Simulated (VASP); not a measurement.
# A single sheet of MnSb2S4: what the settings do to the level below the vacuum, part 3 of 5

Aim: find which settings matter for a slab model of a single sheet of MnSb2S4, and what they cost.

VASP 6.6.1, plane waves and PAW; the level of theory is named at each step.

Still holding for the runs below: The cell holds one magnetic atom, so no antiferromagnetic order fits into it.

So far, highest filled level below the vacuum (eV): step 2 (the base run) 4.69; step 3 (another mesh, mesh points along a 2, k-mesh 2×2×1) 4.71.

### Step 7. Another vacuum, vacuum width 5

Level of this step: PBEsol, spin-polarised from a ferromagnetic start (one magnetic atom a cell); plane waves and PAW (S, Sb, Mn) (VASP).

Too little vacuum lets the faces of neighbouring images overlap, and too much only costs plane waves.

INCAR

```
SYSTEM = MnSb2S4
PREC = Normal
ENCUT = 350
EDIFF = 1E-06
NELM = 120
ISMEAR = 0
SIGMA = 0.05
LREAL = .FALSE.
ALGO = Normal
GGA = PS
NBANDS = 31
ISPIN = 2
MAGMOM = 0 0 0 0 0 0 4
LMAXMIX = 4
LORBIT = 11
LWAVE = .FALSE.
LCHARG = .FALSE.
KPAR = 4
IDIPOL = 3
LDIPOL = .TRUE.
DIPOL = 0.5 0.5 0.5
LVHAR = .TRUE.
LVACPOTAV = .TRUE.
```

POSCAR

```
MnSb2S4
1.0
    6.6217749490      0.0000000000      0.0000000000
    5.5144739990      3.6658532430      0.0000000000
    0.0000000000      0.0000000000      9.7322894972
S Sb Mn
4 2 1
Direct
    0.8304464640      0.8304464640      0.7431231366
    0.1213486480      0.1213486480      0.5575403046
    0.3870434910      0.3870434910      0.4424596954
    0.6779456760      0.6779456760      0.2568768634
    0.4615852900      0.4615852900      0.6811343285
    0.0468068500      0.0468068500      0.3188656715
    0.7541960700      0.7541960700      0.5000000000
```

KPOINTS

```
Automatic mesh
0
Gamma
7 7 1
0 0 0
```

PAW data sets: S, Sb and Mn (PBE family, release 64).

Launch:

```
$ mpirun -np 4 vasp_std
```

What it wrote:

```text
[... set-up lines as in an earlier step ...]
 entering main loop
       N       E                     dE             d eps       ncg     rms          rms(c)
DAV:   1     0.246514165583E+03    0.24651E+03   -0.11695E+04  1984   0.785E+02
DAV:   2    -0.505459528371E+01   -0.25157E+03   -0.23849E+03  2263   0.205E+02
DAV:   3    -0.386861108247E+02   -0.33632E+02   -0.32388E+02  2616   0.806E+01
DAV:   4    -0.404837424466E+02   -0.17976E+01   -0.17849E+01  2794   0.258E+01
DAV:   5    -0.405369218234E+02   -0.53179E-01   -0.53137E-01  2718   0.360E+00    0.168E+01
DAV:   6    -0.408201211528E+02   -0.28320E+00   -0.29810E+01  2900   0.538E+01    0.308E+01
DAV:   7    -0.380760369001E+02    0.27441E+01   -0.26590E+01  2914   0.655E+01    0.107E+01
DAV:   8    -0.383623888838E+02   -0.28635E+00   -0.14987E+00  3018   0.730E+00    0.523E+00
DAV:   9    -0.382749433282E+02    0.87446E-01   -0.30053E-01  3141   0.789E+00    0.237E+00
DAV:  10    -0.382862975187E+02   -0.11354E-01   -0.16310E-01  3129   0.545E+00    0.163E+00
DAV:  11    -0.382950009930E+02   -0.87035E-02   -0.27531E-02  3023   0.154E+00    0.982E-01
DAV:  12    -0.382937468759E+02    0.12541E-02   -0.11076E-02  2934   0.165E+00    0.517E-01
DAV:  13    -0.382902336079E+02    0.35133E-02   -0.55203E-03  3116   0.110E+00    0.230E-01
DAV:  14    -0.382903366032E+02   -0.10300E-03   -0.15307E-03  2998   0.504E-01    0.103E-01
DAV:  15    -0.382903897048E+02   -0.53102E-04   -0.36215E-04  3004   0.335E-01    0.400E-02
DAV:  16    -0.382905147496E+02   -0.12504E-03   -0.20068E-04  2781   0.154E-01    0.234E-02
DAV:  17    -0.382905542419E+02   -0.39492E-04   -0.52572E-05  2370   0.439E-02    0.249E-02
DAV:  18    -0.382905548209E+02   -0.57898E-06   -0.71801E-06  2695   0.302E-02
 -----------------------------------------------------------------------------
|                                                                             |
|           W    W    AA    RRRRR   N    N  II  N    N   GGGG   !!!           |
|           W    W   A  A   R    R  NN   N  II  NN   N  G    G  !!!           |
|           W    W  A    A  R    R  N N  N  II  N N  N  G       !!!           |
|           W WW W  AAAAAA  RRRRR   N  N N  II  N  N N  G  GGG   !            |
|           WW  WW  A    A  R   R   N   NN  II  N   NN  G    G                |
|           W    W  A    A  R    R  N    N  II  N    N   GGGG   !!!           |
|                                                                             |
|     The minimum charge density times volume of the cell along the axis      |
|     of the dipole correction is larger 1E-1, which could mean that your     |
|     workfunction is not accurate as there is no field free region in        |
|     your cell. Please consider either increasing the size of your cell      |
|     along the dipole correction (vacuum dimension) or perhaps               |
|     increasing the precision of your calculation.                           |
|                                                                             |
 -----------------------------------------------------------------------------

 [... a notice as in an earlier step ...]

   1 F= -.38290555E+02 E0= -.38290555E+02  d E =-.152998E-15  mag=     4.9994
 -----------------------------------------------------------------------------
|                                                                             |
|           W    W    AA    RRRRR   N    N  II  N    N   GGGG   !!!           |
|           W    W   A  A   R    R  NN   N  II  NN   N  G    G  !!!           |
|           W    W  A    A  R    R  N N  N  II  N N  N  G       !!!           |
|           W WW W  AAAAAA  RRRRR   N  N N  II  N  N N  G  GGG   !            |
|           WW  WW  A    A  R   R   N   NN  II  N   NN  G    G                |
|           W    W  A    A  R    R  N    N  II  N    N   GGGG   !!!           |
|                                                                             |
|     The minimum charge density times volume of the cell along the axis      |
|     of the dipole correction is larger 1E-1, which could mean that your     |
|     workfunction is not accurate as there is no field free region in        |
|     your cell. Please consider either increasing the size of your cell      |
|     along the dipole correction (vacuum dimension) or perhaps               |
|     increasing the precision of your calculation.                           |
|                                                                             |
 -----------------------------------------------------------------------------

 [... a notice as in an earlier step ...]
```

Wall time 43 s (4 MPI ranks of AMD EPYC 7R43, shared host); peak memory 1.1 GiB; 2.8 min of CPU time.

Parts of OUTCAR (step 7):

```text
   ENCUT  =  350.0 eV  25.72 Ry    5.07 a.u.  10.10 10.10 14.85*2*pi/ulx,y,z

   NELECT =      41.0000    total number of electrons

 E-fermi :   2.4962

 spin component 1
 k-point     1 :       0.0000    0.0000    0.0000
  band No.  band energies     occupation
    ...
     19       0.2459      1.00000
     20       0.6870      1.00000
     21       1.3070      1.00000
     22       1.4922      1.00000
     23       1.4928      1.00000
     24       3.2633      0.00000
     25       3.6492      0.00000
     26       3.7702      0.00000
     27       4.6183      0.00000
     28       5.1311      0.00000
    ...

 k-point     2 :       0.1429   -0.0000    0.0000
  band No.  band energies     occupation
    ...
     19       0.3102      1.00000
     20       0.9042      1.00000
     21       1.2074      1.00000
     22       1.6653      1.00000
     23       2.0105      1.00000
     24       3.5918      0.00000
     25       4.1875      0.00000
     26       4.2360      0.00000
     27       4.4225      0.00000
     28       4.8359      0.00000
    ...

  Total       -3.4922636     -3.3823313     -3.0351646     -0.0365398     -0.2361523     -0.7818104
  in kB      -23.6838927    -22.9383523    -20.5839313     -0.2478062     -1.6015414     -5.3020955
  external PRESSURE =     -22.4020588 kB  Pullay stress =       0.0000000 kB

 POSITION                                       TOTAL-FORCE (eV/Angst)
 -----------------------------------------------------------------------------------
     10.07851      3.04429      7.23229         0.218774      0.066083     -0.385298
      1.47272      0.44485      5.42614        -0.135511     -0.040932     -0.358514
      4.69726      1.41884      4.30615         0.135511      0.040932      0.358514
      8.22772      2.48525      2.50000        -0.218774     -0.066083      0.385298
      5.60191      1.69210      6.62900        -0.465871     -0.140720     -0.238989
      0.56806      0.17159      3.10329         0.465871      0.140720      0.238989
      9.15311      2.76477      4.86614         0.000000      0.000000      0.000000
 -----------------------------------------------------------------------------------
    total drift:                                0.000009      0.000003      0.000012

  FREE ENERGIE OF THE ION-ELECTRON SYSTEM (eV)
  ---------------------------------------------------
  free  energy   TOTEN  =       -38.2905548209 eV

  energy  without entropy=      -38.2905548209  energy(sigma->0) =      -38.29055482

 magnetization (x)
# of ion       s       p       d       tot
------------------------------------------
    1        0.004   0.027   0.000   0.032
    2        0.011   0.028   0.000   0.039
    3        0.011   0.028   0.000   0.039
    4        0.004   0.027   0.000   0.032
    5        0.002   0.033   0.003   0.037
    6        0.002   0.033   0.003   0.037
    7        0.034   0.028   4.171   4.234
--------------------------------------------------
tot          0.068   0.205   4.176   4.450

[... 4 parts as in an earlier step ...]

[... 18 further parts left out ...]
```

Numbers from this step:

* electronic cycles: 18
* free energy (TOTEN): -38.29 eV
* Fermi energy: 2.496 eV
* moment of the cell, from the last line of the log: 4.999 μB
* gap on the k-mesh: 0.7965 eV
* least direct gap on the k-mesh: 0.8162 eV

Force by atom:

```csv
atom,x (eV/Å),y (eV/Å),z (eV/Å),size
S1,0.219,0.066,-0.385,0.448
S2,-0.136,-0.041,-0.359,0.385
S3,0.136,0.041,0.359,0.385
S4,-0.219,-0.066,0.385,0.448
Sb5,-0.466,-0.141,-0.239,0.542
Sb6,0.466,0.141,0.239,0.542
Mn7,0.000,0.000,0.000,0.000
```

The program found no flat vacuum in this gap and printed no vacuum level, so no level below the vacuum can be given.

### Step 8. Another vacuum, vacuum width 8

INCAR is that of step 7.

POSCAR

```
MnSb2S4
1.0
    6.6217749490      0.0000000000      0.0000000000
    5.5144739990      3.6658532430      0.0000000000
    0.0000000000      0.0000000000     12.7322894972
S Sb Mn
4 2 1
Direct
    0.8304464640      0.8304464640      0.6858381204
    0.1213486480      0.1213486480      0.5439825770
    0.3870434910      0.3870434910      0.4560174230
    0.6779456760      0.6779456760      0.3141618796
    0.4615852900      0.4615852900      0.6384552027
    0.0468068500      0.0468068500      0.3615447973
    0.7541960700      0.7541960700      0.5000000000
```

KPOINTS is that of step 7.

Launch:

```
$ mpirun -np 4 vasp_std
```

What it wrote:

```text
[... set-up lines as in an earlier step ...]
 entering main loop
       N       E                     dE             d eps       ncg     rms          rms(c)
DAV:   1     0.256078548305E+03    0.25608E+03   -0.11357E+04  1984   0.757E+02
DAV:   2    -0.190872167505E+01   -0.25799E+03   -0.24378E+03  2405   0.200E+02
DAV:   3    -0.385229144912E+02   -0.36614E+02   -0.35595E+02  2585   0.797E+01
DAV:   4    -0.405006185252E+02   -0.19777E+01   -0.19589E+01  2840   0.273E+01
[...]
DAV:  23    -0.383003007296E+02   -0.32380E-05   -0.13119E-06  1932   0.998E-03    0.164E-03
DAV:  24    -0.383003017829E+02   -0.10533E-05   -0.57654E-07  1782   0.515E-03    0.893E-04
DAV:  25    -0.383003020293E+02   -0.24637E-06   -0.18626E-07  1570   0.306E-03
 [... a notice as in an earlier step ...]

   1 F= -.38300302E+02 E0= -.38300302E+02  d E =-.838787E-12  mag=     5.0000
```

Wall time 72 s (4 MPI ranks); peak memory 1.3 GiB.

Parts of OUTCAR (step 8):

```text
  Total       -3.4820689     -3.3572625     -3.0899631     -0.0414837     -0.2234874     -0.7398820
  in kB      -18.0506126    -17.4036317    -16.0179848     -0.2150465     -1.1585309     -3.8354563
  external PRESSURE =     -17.1574097 kB  Pullay stress =       0.0000000 kB

 POSITION                                       TOTAL-FORCE (eV/Angst)
 -----------------------------------------------------------------------------------
     10.07851      3.04429      8.73229         0.212107      0.064069     -0.394675
      1.47272      0.44485      6.92614        -0.134667     -0.040677     -0.346348
      4.69726      1.41884      5.80615         0.134667      0.040677      0.346348
      8.22772      2.48525      4.00000        -0.212107     -0.064069      0.394675
      5.60191      1.69210      8.12900        -0.451625     -0.136417     -0.219335
      0.56806      0.17159      4.60329         0.451625      0.136417      0.219335
      9.15311      2.76477      6.36614         0.000000     -0.000000     -0.000000
 -----------------------------------------------------------------------------------
    total drift:                                0.000020      0.000006      0.000016

  FREE ENERGIE OF THE ION-ELECTRON SYSTEM (eV)
  ---------------------------------------------------
  free  energy   TOTEN  =       -38.3003020293 eV

  energy  without entropy=      -38.3003020293  energy(sigma->0) =      -38.30030203

[... 2 parts as in an earlier step ...]

[... 2 further parts left out ...]
[key lines of the parts left out:]
E-fermi :   0.8236
```

Against the base run its depth below the vacuum changes by -0.01 eV and the energy by -0.1 meV an atom.

### Step 9. Another vacuum, vacuum width 24

INCAR is that of step 8.

POSCAR

```
MnSb2S4
1.0
    6.6217749490      0.0000000000      0.0000000000
    5.5144739990      3.6658532430      0.0000000000
    0.0000000000      0.0000000000     28.7322894972
S Sb Mn
4 2 1
Direct
    0.8304464640      0.8304464640      0.5823514168
    0.1213486480      0.1213486480      0.5194902290
    0.3870434910      0.3870434910      0.4805097710
    0.6779456760      0.6779456760      0.4176485832
    0.4615852900      0.4615852900      0.5613543770
    0.0468068500      0.0468068500      0.4386456230
    0.7541960700      0.7541960700      0.5000000000
```

KPOINTS is that of step 8.

Launch:

```
$ mpirun -np 4 vasp_std
```

What it wrote:

```text
[... set-up lines as in an earlier step ...]
 entering main loop
       N       E                     dE             d eps       ncg     rms          rms(c)
DAV:   1     0.287876777166E+03    0.28788E+03   -0.97898E+03  1984   0.669E+02
DAV:   2     0.151677915899E+02   -0.27271E+03   -0.25817E+03  2851   0.195E+02
DAV:   3    -0.368288821225E+02   -0.51997E+02   -0.50568E+02  2538   0.836E+01
DAV:   4    -0.404748593255E+02   -0.36460E+01   -0.35877E+01  3008   0.350E+01
[...]
DAV:  36    -0.382986723045E+02   -0.11997E-05   -0.33730E-08  1531   0.114E-03    0.450E-04
DAV:  37    -0.382986733220E+02   -0.10176E-05   -0.20498E-08  1624   0.101E-03    0.261E-04
DAV:  38    -0.382986741272E+02   -0.80513E-06   -0.17267E-08  1506   0.118E-03
 [... a notice as in an earlier step ...]

   1 F= -.38298674E+02 E0= -.38298674E+02  d E =-.758143E-14  mag=     5.0000
```

It took 4.4 min on 4 MPI ranks; peak memory 2.7 GiB; 18 min of CPU time.

OUTCAR, selected parts (step 9):

```text
  Total       -3.4765538     -3.3528883     -3.0928032     -0.0411045     -0.2227876     -0.7375652
  in kB       -7.9861931     -7.7021139     -7.1046575     -0.0944236     -0.5117783     -1.6943038
  external PRESSURE =      -7.5976549 kB  Pullay stress =       0.0000000 kB

 POSITION                                       TOTAL-FORCE (eV/Angst)
 -----------------------------------------------------------------------------------
     10.07851      3.04429     16.73229         0.211498      0.063885     -0.395730
      1.47272      0.44485     14.92614        -0.134538     -0.040638     -0.346659
      4.69726      1.41884     13.80615         0.134538      0.040638      0.346659
      8.22772      2.48525     12.00000        -0.211498     -0.063885      0.395730
      5.60191      1.69210     16.12900        -0.451744     -0.136453     -0.218499
      0.56806      0.17159     12.60329         0.451744      0.136453      0.218499
      9.15311      2.76477     14.36614         0.000000      0.000000     -0.000000
 -----------------------------------------------------------------------------------
    total drift:                                0.000013      0.000004      0.000006

  FREE ENERGIE OF THE ION-ELECTRON SYSTEM (eV)
  ---------------------------------------------------
  free  energy   TOTEN  =       -38.2986741272 eV

  energy  without entropy=      -38.2986741272  energy(sigma->0) =      -38.29867413

[... 2 parts as in an earlier step ...]

[... 2 further parts left out ...]
[key lines of the parts left out:]
E-fermi :  -2.0976
```

Against the base run its depth below the vacuum changes by +0.00 eV and the energy by +0.1 meV an atom.

### Step 10. The series together

Times are for 4 MPI ranks of AMD EPYC 7R43, shared host. Results by setting:

```csv
no.,vacuum width,electronic cycles,"moment of the cell, from the last line of the log (μB)",gap on the k-mesh (eV),least direct gap on the k-mesh (eV),time,memory (GiB)
1,5,18,4.999,0.7965,0.8162,43 s,1.1
2,8,25,5,0.7903,0.8248,72 s,1.3
3,24,38,5,0.7896,0.8249,4.4 min,2.7
```

### Step 11. A lower cutoff, ENCUT 210

A lower cutoff is cheaper, and the test is whether a potential difference survives it better than the total energy.

INCAR: that of step 9 with these lines changed.

```diff
@@ -2,3 +2,3 @@
 PREC = Normal
-ENCUT = 350
+ENCUT = 210
 EDIFF = 1E-06
```

POSCAR

```
MnSb2S4
1.0
    6.6217749490      0.0000000000      0.0000000000
    5.5144739990      3.6658532430      0.0000000000
    0.0000000000      0.0000000000     19.7322894801
S Sb Mn
4 2 1
Direct
    0.8304464640      0.8304464640      0.6199123270
    0.1213486480      0.1213486480      0.5283798240
    0.3870434910      0.3870434910      0.4716201760
    0.6779456760      0.6779456760      0.3800876730
    0.4615852900      0.4615852900      0.5893384280
    0.0468068500      0.0468068500      0.4106615720
    0.7541960700      0.7541960700      0.5000000000
```

KPOINTS is that of step 9.

Launch:

```
$ mpirun -np 4 vasp_std
```

What it wrote:

```text
[... set-up lines as in an earlier step ...]
 entering main loop
       N       E                     dE             d eps       ncg     rms          rms(c)
DAV:   1     0.198735269559E+03    0.19874E+03   -0.86399E+03  2048   0.476E+02
DAV:   2    -0.107756547459E+02   -0.20951E+03   -0.20260E+03  2784   0.164E+02
DAV:   3    -0.392755227805E+02   -0.28500E+02   -0.27825E+02  2418   0.625E+01
DAV:   4    -0.403110357262E+02   -0.10355E+01   -0.10296E+01  2615   0.147E+01
[...]
DAV:  28    -0.379153109707E+02   -0.44754E-05   -0.13817E-07  1926   0.111E-03    0.548E-04
DAV:  29    -0.379153125169E+02   -0.15462E-05   -0.56981E-08  1706   0.144E-03    0.298E-04
DAV:  30    -0.379153128831E+02   -0.36621E-06   -0.17433E-08  1566   0.520E-04
 [... a notice as in an earlier step ...]

   1 F= -.37915313E+02 E0= -.37915313E+02  d E =-.101785E-10  mag=     5.0000
```

It took 63 s on 4 MPI ranks; peak memory 1 GiB; 4.1 min of CPU time.

From OUTCAR (step 11):

```text
  Total      -11.2645373    -11.1376847    -10.9374693     -0.0421639     -0.2167016     -0.7174167
  in kB      -37.6787921    -37.2544822    -36.5847809     -0.1410341     -0.7248459     -2.3996898
  external PRESSURE =     -37.1726850 kB  Pullay stress =       0.0000000 kB

 POSITION                                       TOTAL-FORCE (eV/Angst)
 -----------------------------------------------------------------------------------
     10.07851      3.04429     12.23229         0.192632      0.058186     -0.346608
      1.47272      0.44485     10.42614        -0.166312     -0.050236     -0.286149
      4.69726      1.41884      9.30615         0.166312      0.050236      0.286149
      8.22772      2.48525      7.50000        -0.192632     -0.058186      0.346608
      5.60191      1.69210     11.62900        -0.425474     -0.128518     -0.201412
      0.56806      0.17159      8.10329         0.425474      0.128518      0.201412
      9.15311      2.76477      9.86614        -0.000000      0.000000      0.000000
 -----------------------------------------------------------------------------------
    total drift:                               -0.000377     -0.000114      0.000519

  FREE ENERGIE OF THE ION-ELECTRON SYSTEM (eV)
  ---------------------------------------------------
  free  energy   TOTEN  =       -37.9153128831 eV

  energy  without entropy=      -37.9153128831  energy(sigma->0) =      -37.91531288

 magnetization (x)
# of ion       s       p       d       tot
------------------------------------------
    1        0.004   0.030   0.000   0.035
    2        0.011   0.032   0.000   0.044
    3        0.011   0.032   0.000   0.044
    4        0.004   0.030   0.000   0.035
    5        0.002   0.034   0.003   0.039
    6        0.002   0.034   0.003   0.039
    7        0.034   0.027   4.246   4.307
--------------------------------------------------
tot          0.069   0.221   4.251   4.541

[... 1 part as in an earlier step ...]

[... 2 further parts left out ...]
[key lines of the parts left out:]
E-fermi :  -1.0907
```

This step gave:

| Property | Result |
| --- | --- |
| electronic cycles | 30 |
| free energy (TOTEN) | -37.92 eV |
| Fermi energy | -1.091 eV |
| dipole moment | 0, 0, 9.00e-6 e·Å |
| vacuum levels | 3.393, 3.393 eV |
| ionisation potentials of the upper and lower face | 4.699, 4.699 eV |
| highest filled level below the vacuum | 4.699 eV |
| gap on the k-mesh | 0.7934 eV |
| least direct gap on the k-mesh | 0.8283 eV |

Spin moment in the PAW sphere by atom:

```csv
atom,spin moment in the PAW sphere (μB)
S1,0.04
S2,0.04
S3,0.04
S4,0.04
Sb5,0.04
Sb6,0.04
Mn7,4.31
```

Against the base run its depth below the vacuum changes by +0.01 eV and the energy by +54.9 meV an atom.

(Part 3 of 5 ends here.)

[Lines on the potential files, build, host, timing and source positions are cut from VASP's logs without a mark.]

[Logs are printed without paths, hosts, clocks, repeated set-up lines and the standing remarks that a program may print on its own settings, such as how far it seeks lower states.]

[Hosts, paths, dates, database ids (printed as entryN), source tags and the programs' standing remarks are cut or masked in the printed files.]

[In band tables of VASP the shares of atoms and orbitals are scaled to a sum of 1 inside the atoms' spheres.]

[Runs that stopped without an error message from VASP are left out.]
